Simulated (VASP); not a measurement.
# SrGaSi (P-6m2) in VASP: further runs, part 2 of 2

VASP 6.6.1. The steps go on from the part before.

**3. Single point, PBEsol (biaxial strain in the a-b plane: +6.0 %)**

Contents of INCAR:

```
SYSTEM = SrGaSi
PREC = Accurate
ENCUT = 520
EDIFF = 1E-7
ISMEAR = 0
SIGMA = 0.1
LREAL = .FALSE.
LASPH = .TRUE.
NELM = 100
ALGO = Normal
ISIF = 2
LWAVE = .FALSE.
LCHARG = .FALSE.
GGA = PS
NBANDS = 20
```

Contents of KPOINTS:

```
regular mesh
0
G
  12 12 10
  0 0 0
```

Contents of POSCAR:

```
SrGaSi
1.0
    4.4145958710      0.0000000000      0.0000000000
   -2.2072979355      3.8231521718      0.0000000000
    0.0000000000      0.0000000000      4.4607354249
Sr Ga Si
1 1 1
Direct
    0.0000000000      0.0000000000      0.0000000000
    0.3333333333      0.6666666667      0.5000000000
    0.6666666667      0.3333333333      0.5000000000
```

Potentials or basis: VASP PAW PBE potentials, release 64 (Sr_sv, Ga_d, Si).

Launch:

```console
cat potpaw_PBE.64/Sr_sv/POTCAR potpaw_PBE.64/Ga_d/POTCAR potpaw_PBE.64/Si/POTCAR > POTCAR
mpirun -np 1 vasp_std > vasp.out
```

OUTCAR:

```text
SYSTEM = SrGaSi
   PREC = Accurate
   ENCUT = 520
   EDIFF = 1E-7
   ISMEAR = 0
   LREAL = .FALSE.
   LASPH = .TRUE.
   NELM = 100
   ISIF = 2
   GGA = PS

 ion  position               nearest neighbor table
   1  0.000  0.000  0.000-   2 3.39   3 3.39   2 3.39   3 3.39   3 3.39   3 3.39   2 3.39   2 3.39
                             3 3.39   3 3.39   2 3.39   2 3.39
   2  0.333  0.667  0.500-   3 2.55   3 2.55   3 2.55   1 3.39   1 3.39   1 3.39   1 3.39   1 3.39
                             1 3.39
   3  0.667  0.333  0.500-   2 2.55   2 2.55   2 2.55   1 3.39   1 3.39   1 3.39   1 3.39   1 3.39
                             1 3.39

  LATTYP: Found a hexagonal cell.
 ALAT       =     4.4145958710
 C/A-ratio  =     1.0104515918

  Lattice vectors:

 A1 = (   4.4145958710,   0.0000000000,   0.0000000000)
 A2 = (  -2.2072979355,   3.8231521718,   0.0000000000)
 A3 = (   0.0000000000,   0.0000000000,   4.4607354249)

Analysis of symmetry for initial positions (statically):
=====================================================================
 Subroutine PRICEL returns:
 Original cell was already a primitive cell.

 Routine SETGRP: Setting up the symmetry group for a
 hexagonal supercell.

 Subroutine GETGRP returns: Found 12 space group operations
 (whereof 12 operations were pure point group operations)
 out of a pool of 24 trial point group operations.

The static configuration has the point symmetry D_3h.

Analysis of symmetry for dynamics (positions and initial velocities):
=====================================================================
 Subroutine PRICEL returns:
 Original cell was already a primitive cell.

 Routine SETGRP: Setting up the symmetry group for a
 hexagonal supercell.

 Subroutine GETGRP returns: Found 12 space group operations
 (whereof 12 operations were pure point group operations)
 out of a pool of 24 trial point group operations.

The dynamic configuration has the point symmetry D_3h.

 Subroutine INISYM returns: Found 12 space group operations
[... 111 lines left out ...]
   NUPDOWN=      -1.0000    fix difference up-down
   EMIN   =  10.00;   EMAX   =-10.00  energy-range for DOS
   EFERMI =   0.00;   METHOD = LEGACY
   ISMEAR =     0;   SIGMA  =   0.10  broadening in eV -4-tet -1-fermi 0-gaus
   EFERMI_NEDOS =   21; number of points for ismear=-14 and -15
   IALGO  =     38    algorithm
   IMIX   =      4    mixing-type and parameters
     AMIX     =   0.40;   BMIX     =  1.00
     AMIX_MAG =   1.60;   BMIX_MAG =  1.00
  volume/ion in A,a.u.               =      25.10       169.35
  Fermi-wavevector in a.u.,A,eV,Ry     =   1.163116  2.197971 18.406494  1.352839
  Thomas-Fermi vector in A             =   2.299670
   LORBIT       =      0    0 simple, 1 ext, 2 COOP (PROOUT), +10 PAW based schemes
   GGA     = PS    functional components
   LHFCALC =     F    Hartree Fock is set to
   AEXX    =    0.0000 exact exchange contribution
   IVDW    =     0    specifies the selected vdW correction
   LEPSILON=     F    determine dielectric tensor
   LRPA    =     F    only Hartree local field effects (RPA)
 non-spin polarized calculation
 Gauss-broadening in eV      SIGMA  =   0.10
  energy-cutoff  :      520.00
  volume of cell :       75.29
 maximum number of plane-waves:      2051
 NGX is ok and might be reduce to    36
   NGX = 17   NGY = 17   NGZ = 17

 number of electron      26.9999998 magnetization

 Free energy of the ion-electron system (eV)
  ---------------------------------------------------
  ext. energy  EPLUGINS =         0.00000000
  ---------------------------------------------------
  free energy    TOTEN  =       -12.25287452 eV

  energy without entropy =      -12.24650406  energy(sigma->0) =      -12.24968929

 E-fermi :   4.1487     XC(G=0):  -9.6291

 val. band max:        4.1165718266   @ k =   0.0833   0.0000   0.1000
 cond. band min:       4.1519332778   @ k =   0.2500   0.0833   0.5000
 fundamental gap:      0.0353614511
 Fermi energy:         4.1486972981

 k-point     1 :       0.0000    0.0000    0.0000
  band No.  band energies     occupation
      1     -31.0730      2.00000
      2     -13.1824      2.00000
      3     -13.0690      2.00000
      4     -13.0690      2.00000
      5     -10.7931      2.00000
      6     -10.7931      2.00000
[... 541 lines left out ...]
     19       8.6010      0.00000
     20       8.9135      0.00000

 [... further k-points ...]
[... 5 lines left out ...]
  --------------------------------------------------------------------------------------
  -------------------------------------------------------------------------------------
  Total       -3.2589538     -3.2589538      0.1693930      0.0000000      0.0000000      0.0000000
  in kB      -69.3537244    -69.3537244      3.6048479      0.0000000      0.0000000      0.0000000
  external PRESSURE =     -45.0342003 kB  Pullay stress =       0.0000000 kB

 VOLUME and BASIS-vectors are now :
 -----------------------------------------------------------------------------
  energy-cutoff  :      520.00
  volume of cell :       75.29
      direct lattice vectors                 reciprocal lattice vectors
     4.414595871  0.000000000  0.000000000     0.226521301  0.130782134  0.000000000
    -2.207297936  3.823152172  0.000000000     0.000000000  0.261564268  0.000000000
     0.000000000  0.000000000  4.460735425     0.000000000  0.000000000  0.224178281

 POSITION                                       TOTAL-FORCE (eV/Angst)
 -----------------------------------------------------------------------------------
      0.00000      0.00000      0.00000        -0.000000      0.000000      0.000000
     -0.00000      2.54877      2.23037        -0.000000     -0.000000      0.000000
      2.20730      1.27438      2.23037         0.000000     -0.000000      0.000000
 -----------------------------------------------------------------------------------
    total drift:                                0.000001     -0.000000     -0.000000

  FREE ENERGIE OF THE ION-ELECTRON SYSTEM (eV)
  ---------------------------------------------------
  free  energy   TOTEN  =       -12.2528745174 eV

  energy  without entropy=      -12.2465040611  energy(sigma->0) =      -12.24968929
```

OSZICAR:

```text
N       E                     dE             d eps       ncg     rms          rms(c)
DAV:   1     0.181237236166E+03    0.18124E+03   -0.12693E+04  4620   0.164E+03
DAV:   2     0.537851178002E+01   -0.17586E+03   -0.16909E+03  4740   0.392E+02
DAV:   3    -0.116662359880E+02   -0.17045E+02   -0.16790E+02  5432   0.100E+02
DAV:   4    -0.123959552647E+02   -0.72972E+00   -0.72622E+00  8068   0.171E+01
DAV:   5    -0.124056498696E+02   -0.96946E-02   -0.96860E-02  5576   0.173E+00    0.171E+01
DAV:   6    -0.122795620703E+02    0.12609E+00   -0.33843E-01  6384   0.664E+00    0.995E+00
DAV:   7    -0.122538529425E+02    0.25709E-01   -0.10177E-01  6588   0.264E+00    0.691E-01
DAV:   8    -0.122527388123E+02    0.11141E-02   -0.17250E-02  6884   0.111E+00    0.246E-01
DAV:   9    -0.122528351229E+02   -0.96311E-04   -0.67717E-04  6316   0.202E-01    0.127E-01
DAV:  10    -0.122528729732E+02   -0.37850E-04   -0.58358E-05  7076   0.506E-02    0.322E-02
DAV:  11    -0.122528745069E+02   -0.15337E-05   -0.70315E-06  5976   0.291E-02    0.674E-03
DAV:  12    -0.122528745632E+02   -0.56374E-07   -0.10651E-06  7684   0.114E-02    0.277E-03
DAV:  13    -0.122528745174E+02    0.45790E-07   -0.60225E-08  3576   0.197E-03
   1 F= -.12252875E+02 E0= -.12249689E+02  d E =-.637046E-02
```

stdout:

```text
POSCAR found type information on POSCAR SrGaSi
 POSCAR found :  3 types and       3 ions
 scaLAPACK will be used
 -----------------------------------------------------------------------------
|                                                                             |
|                                                                             |
|     You enforced a specific xc type in the INCAR file but a different       |
|     I HOPE YOU KNOW WHAT YOU ARE DOING!                                     |
|                                                                             |
 -----------------------------------------------------------------------------

 LDA part: xc-table for (Slater+PW92), standard interpolation
 POSCAR, INCAR and KPOINTS ok, starting setup
 FFT: planning ... GRIDC
 FFT: planning ... GRID_SOFT
 FFT: planning ... GRID
 WAVECAR not read
 entering main loop
```

Wall time 2.4 min (1 thread of Intel Xeon Platinum 8259CL at 2.50GHz (Skylake/Cascade Lake), shared host); peak memory 0.34 GiB.

What came out:

| Quantity | Value |
| --- | --- |
| Free energy | -12.2529 eV |
| Pressure | -4.5 GPa |

Stress tensor (GPa, compression positive):
```
-6.94  0.00  0.00
 0.00 -6.94  0.00
 0.00  0.00  0.36
```

Caveat: the cell differs from its parent crystal (biaxial strain in the a-b plane: +6.0 %); the PAW data sets were made with another functional, which shifts forces and pressure a little.

**4. Single point, PBEsol (biaxial strain in the a-b plane: -6.0 %, then relaxed in part)**

Contents of INCAR:

```
SYSTEM = SrGaSi
ALGO = Normal ; EDIFF = 1E-6
ENCUT = 520 ; GGA = PS
ISIF = 2 ; ISMEAR = 0
LASPH = .TRUE. ; LCHARG = .TRUE.
LELF = .TRUE. ; LREAL = .FALSE.
LVHAR = .TRUE. ; LWAVE = .FALSE.
NBANDS = 20 ; NELM = 100
PREC = Accurate ; SIGMA = 0.1
```

Contents of KPOINTS:

```
k-points
0
G
  12 12 10
  0 0 0
```

Contents of POSCAR:

```
SrGaSi
1.0
    3.9148303007      0.0000000000      0.0000000000
   -1.9574151504      3.3903424919      0.0000000000
    0.0000000000      0.0000000000      4.7927472457
Sr Ga Si
1 1 1
Direct
    0.0000000000      0.0000000000      0.0000000000
    0.3333333333      0.6666666667      0.5000000000
    0.6666666667      0.3333333333      0.5000000000
```

Potentials or basis: VASP PAW PBE potentials, release 64 (Sr_sv, Ga_d, Si).

Launch:

```console
cat potpaw_PBE.64/Sr_sv/POTCAR potpaw_PBE.64/Ga_d/POTCAR potpaw_PBE.64/Si/POTCAR > POTCAR
mpirun -np 1 vasp_std > vasp.out
```

OUTCAR:

```text
SYSTEM = SrGaSi
   EDIFF = 1E-6
   ENCUT = 520
   GGA = PS
   ISIF = 2
   ISMEAR = 0
   LASPH = .TRUE.
   LREAL = .FALSE.
   NELM = 100
   PREC = Accurate

 ion  position               nearest neighbor table
   1  0.000  0.000  0.000-   2 3.29   3 3.29   2 3.29   3 3.29   3 3.29   3 3.29   2 3.29   2 3.29
                             3 3.29   3 3.29   2 3.29   2 3.29
   2  0.333  0.667  0.500-   3 2.26   3 2.26   3 2.26   1 3.29   1 3.29   1 3.29   1 3.29   1 3.29
                             1 3.29
   3  0.667  0.333  0.500-   2 2.26   2 2.26   2 2.26   1 3.29   1 3.29   1 3.29   1 3.29   1 3.29
                             1 3.29

  LATTYP: Found a hexagonal cell.
 ALAT       =     3.9148303007
 C/A-ratio  =     1.2242541509

  Lattice vectors:

 A1 = (   3.9148303007,   0.0000000000,   0.0000000000)
 A2 = (  -1.9574151504,   3.3903424919,   0.0000000000)
 A3 = (   0.0000000000,   0.0000000000,   4.7927472457)

Analysis of symmetry for initial positions (statically):
=====================================================================
 Subroutine PRICEL returns:
 Original cell was already a primitive cell.

 Routine SETGRP: Setting up the symmetry group for a
 hexagonal supercell.

 Subroutine GETGRP returns: Found 12 space group operations
 (whereof 12 operations were pure point group operations)
 out of a pool of 24 trial point group operations.

The static configuration has the point symmetry D_3h.

Analysis of symmetry for dynamics (positions and initial velocities):
=====================================================================
 Subroutine PRICEL returns:
 Original cell was already a primitive cell.

 Routine SETGRP: Setting up the symmetry group for a
 hexagonal supercell.

 Subroutine GETGRP returns: Found 12 space group operations
 (whereof 12 operations were pure point group operations)
 out of a pool of 24 trial point group operations.

The dynamic configuration has the point symmetry D_3h.

 Subroutine INISYM returns: Found 12 space group operations
[... 111 lines left out ...]
   NUPDOWN=      -1.0000    fix difference up-down
   EMIN   =  10.00;   EMAX   =-10.00  energy-range for DOS
   EFERMI =   0.00;   METHOD = LEGACY
   ISMEAR =     0;   SIGMA  =   0.10  broadening in eV -4-tet -1-fermi 0-gaus
   EFERMI_NEDOS =   21; number of points for ismear=-14 and -15
   IALGO  =     38    algorithm
   IMIX   =      4    mixing-type and parameters
     AMIX     =   0.40;   BMIX     =  1.00
     AMIX_MAG =   1.60;   BMIX_MAG =  1.00
  volume/ion in A,a.u.               =      21.20       143.09
  Fermi-wavevector in a.u.,A,eV,Ry     =   1.230313  2.324955 20.594744  1.513671
  Thomas-Fermi vector in A             =   2.365167
   LORBIT       =      0    0 simple, 1 ext, 2 COOP (PROOUT), +10 PAW based schemes
   GGA     = PS    functional components
   LHFCALC =     F    Hartree Fock is set to
   AEXX    =    0.0000 exact exchange contribution
   IVDW    =     0    specifies the selected vdW correction
   LEPSILON=     F    determine dielectric tensor
   LRPA    =     F    only Hartree local field effects (RPA)
 non-spin polarized calculation
 Gauss-broadening in eV      SIGMA  =   0.10
  energy-cutoff  :      520.00
  volume of cell :       63.61
 maximum number of plane-waves:      1751
 NGX is ok and might be reduce to    30
   NGX = 15   NGY = 15   NGZ = 17

 number of electron      27.0000009 magnetization

 Free energy of the ion-electron system (eV)
  ---------------------------------------------------
  ext. energy  EPLUGINS =         0.00000000
  ---------------------------------------------------
  free energy    TOTEN  =       -12.13043006 eV

  energy without entropy =      -12.12496403  energy(sigma->0) =      -12.12769705

 E-fermi :   5.4377     XC(G=0): -10.2912

 val. band max:        5.4356855484   @ k =   0.4167   0.1667   0.1000
 cond. band min:       5.4643410348   @ k =   0.2500   0.1667   0.3000
 fundamental gap:      0.0286554864
 Fermi energy:         5.4376734898

 k-point     1 :       0.0000    0.0000    0.0000
  band No.  band energies     occupation
      1     -29.6381      2.00000
      2     -11.8452      2.00000
      3     -11.5564      2.00000
      4     -11.5564      2.00000
      5      -9.6460      2.00000
      6      -9.6460      2.00000
[... 541 lines left out ...]
     19      10.8159      0.00000
     20      11.8822      0.00000

 [... further k-points ...]
[... 5 lines left out ...]
  --------------------------------------------------------------------------------------
  -------------------------------------------------------------------------------------
  Total        5.6956342      5.6956342      0.0667301     -0.0000000      0.0000000      0.0000000
  in kB      143.4536603    143.4536603      1.6807051     -0.0000000      0.0000000      0.0000000
  external PRESSURE =      96.1960086 kB  Pullay stress =       0.0000000 kB

 VOLUME and BASIS-vectors are now :
 -----------------------------------------------------------------------------
  energy-cutoff  :      520.00
  volume of cell :       63.61
      direct lattice vectors                 reciprocal lattice vectors
     3.914830301  0.000000000  0.000000000     0.255438914  0.147477726  0.000000000
    -1.957415150  3.390342492  0.000000000     0.000000000  0.294955451  0.000000000
     0.000000000  0.000000000  4.792747246     0.000000000  0.000000000  0.208648599

 POSITION                                       TOTAL-FORCE (eV/Angst)
 -----------------------------------------------------------------------------------
      0.00000      0.00000      0.00000        -0.000000      0.000000      0.000000
     -0.00000      2.26023      2.39637        -0.000000      0.000000      0.000000
      1.95742      1.13011      2.39637         0.000000     -0.000000      0.000000
 -----------------------------------------------------------------------------------
    total drift:                                0.000003     -0.000001     -0.000000

  FREE ENERGIE OF THE ION-ELECTRON SYSTEM (eV)
  ---------------------------------------------------
  free  energy   TOTEN  =       -12.1304300643 eV

  energy  without entropy=      -12.1249640295  energy(sigma->0) =      -12.12769705
```

stdout:

```text
POSCAR found type information on POSCAR SrGaSi
 POSCAR found :  3 types and       3 ions
 scaLAPACK will be used
 -----------------------------------------------------------------------------
|                                                                             |
|                                                                             |
|     You enforced a specific xc type in the INCAR file but a different       |
|     I HOPE YOU KNOW WHAT YOU ARE DOING!                                     |
|                                                                             |
 -----------------------------------------------------------------------------

 LDA part: xc-table for (Slater+PW92), standard interpolation
 POSCAR, INCAR and KPOINTS ok, starting setup
 FFT: planning ... GRIDC
 FFT: planning ... GRID_SOFT
 FFT: planning ... GRID
 WAVECAR not read
 entering main loop
```

Run time: 2.1 min. Hardware: 1 thread of Intel Xeon Platinum 8259CL at 2.50GHz (Skylake/Cascade Lake), shared host; peak memory 0.3 GiB.

What came out:

* Free energy: -12.1304 eV
* Pressure: 9.6 GPa

Caveat: the cell differs from its parent crystal (biaxial strain in the a-b plane: -6.0 %, then relaxed in part); the PAW data sets were made with another functional, which shifts forces and pressure a little.

**5. Single point, PBEsol (biaxial strain in the a-b plane: -6.0 %)**

Contents of INCAR:

```
SYSTEM = SrGaSi
ALGO     = Normal         ! electronic algorithm
EDIFF    = 1E-7           ! SCF threshold, eV
ENCUT    = 520            ! plane-wave cutoff, eV
GGA      = PS             ! functional
ISIF     = 2              ! what is computed and relaxed
ISMEAR   = 0              ! smearing method
LASPH    = .TRUE.         ! aspherical terms in the spheres
LCHARG   = .FALSE.        ! write CHGCAR
LREAL    = .FALSE.        ! projectors in reciprocal space
LWAVE    = .FALSE.        ! write WAVECAR
NBANDS   = 20             ! bands
NELM     = 100            ! most SCF steps
PREC     = Accurate       ! precision mode
SIGMA    = 0.1            ! smearing width, eV
```

KPOINTS is that of step 4.

Changes to POSCAR since step 4:

```diff
@@ -4,3 +4,3 @@
    -1.9574151504      3.3903424919      0.0000000000
-    0.0000000000      0.0000000000      4.7927472457
+    0.0000000000      0.0000000000      4.7939023861
 Sr Ga Si
```

Launch:

```console
cat potpaw_PBE.64/Sr_sv/POTCAR potpaw_PBE.64/Ga_d/POTCAR potpaw_PBE.64/Si/POTCAR > POTCAR
mpirun -np 1 vasp_std > vasp.out
```

Run time: 1.9 min. Hardware: 1 thread of Intel Xeon Platinum 8259CL at 2.50GHz (Skylake/Cascade Lake), shared host; peak memory 0.3 GiB.

The run converged. Its results:

```yaml
Free_energy: -12.1304 eV
Pressure: 9.6 GPa
```

Stress tensor (GPa, compression positive):
```
14.35  0.00  0.00
 0.00 14.35  0.00
 0.00  0.00  0.16
```

Levels at points of the mesh, in eV from the Fermi level:
| k point | band 11 | band 12 | band 13 | band 14 | band 15 | band 16 | band 17 | band 18 |
| --- | --- | --- | --- | --- | --- | --- | --- | --- |
| (0.00, 0.00, 0.00) | -2.41 | -0.91 | -0.91 | -0.65 | 1.76 | 3.32 | 3.32 | 4.57 |
| (0.50, 0.00, 0.00) | -7.29 | -2.29 | -2.07 | -0.44 | 1.37 | 2.74 | 3.42 | 3.76 |
| (0.00, 0.00, 0.50) | -4.80 | -0.50 | -0.50 | 1.86 | 1.86 | 2.26 | 2.43 | 2.92 |
| (0.50, 0.00, 0.50) | -6.72 | -2.70 | -1.86 | -1.34 | 1.33 | 3.50 | 4.73 | 6.26 |

Caveat: the cell differs from its parent crystal (biaxial strain in the a-b plane: -6.0 %); the PAW data sets were made with another functional, which shifts forces and pressure a little.

**6. The runs side by side**

| cell | gap on the mesh (eV) | pressure (GPa) |
| --- | --- | --- |
| a = 4.415, b = 4.415, c = 4.477 Å, angles 90.0, 90.0, 120.0°, 3 atoms | none | -4.6 |
| a = 4.415, b = 4.415, c = 4.461 Å, angles 90.0, 90.0, 120.0°, 3 atoms | none | -4.5 |
| a = 3.915, b = 3.915, c = 4.793 Å, angles 90.0, 90.0, 120.0°, 3 atoms | none | 9.6 |
| a = 3.915, b = 3.915, c = 4.794 Å, angles 90.0, 90.0, 120.0°, 3 atoms | none | 9.6 |

Alike in all rows: task single point; level PBEsol; potentials or basis VASP PAW PBE potentials, release 64 (Sr_sv, Ga_d, Si); no spin polarisation; k mesh 12 × 12 × 10; cutoff (eV) 520; smearing gaussian 0.1 eV.

Caveats: the PAW data sets were made with another functional, which shifts forces and pressure a little.

Absolute energies hang on the potentials; compare differences alone.
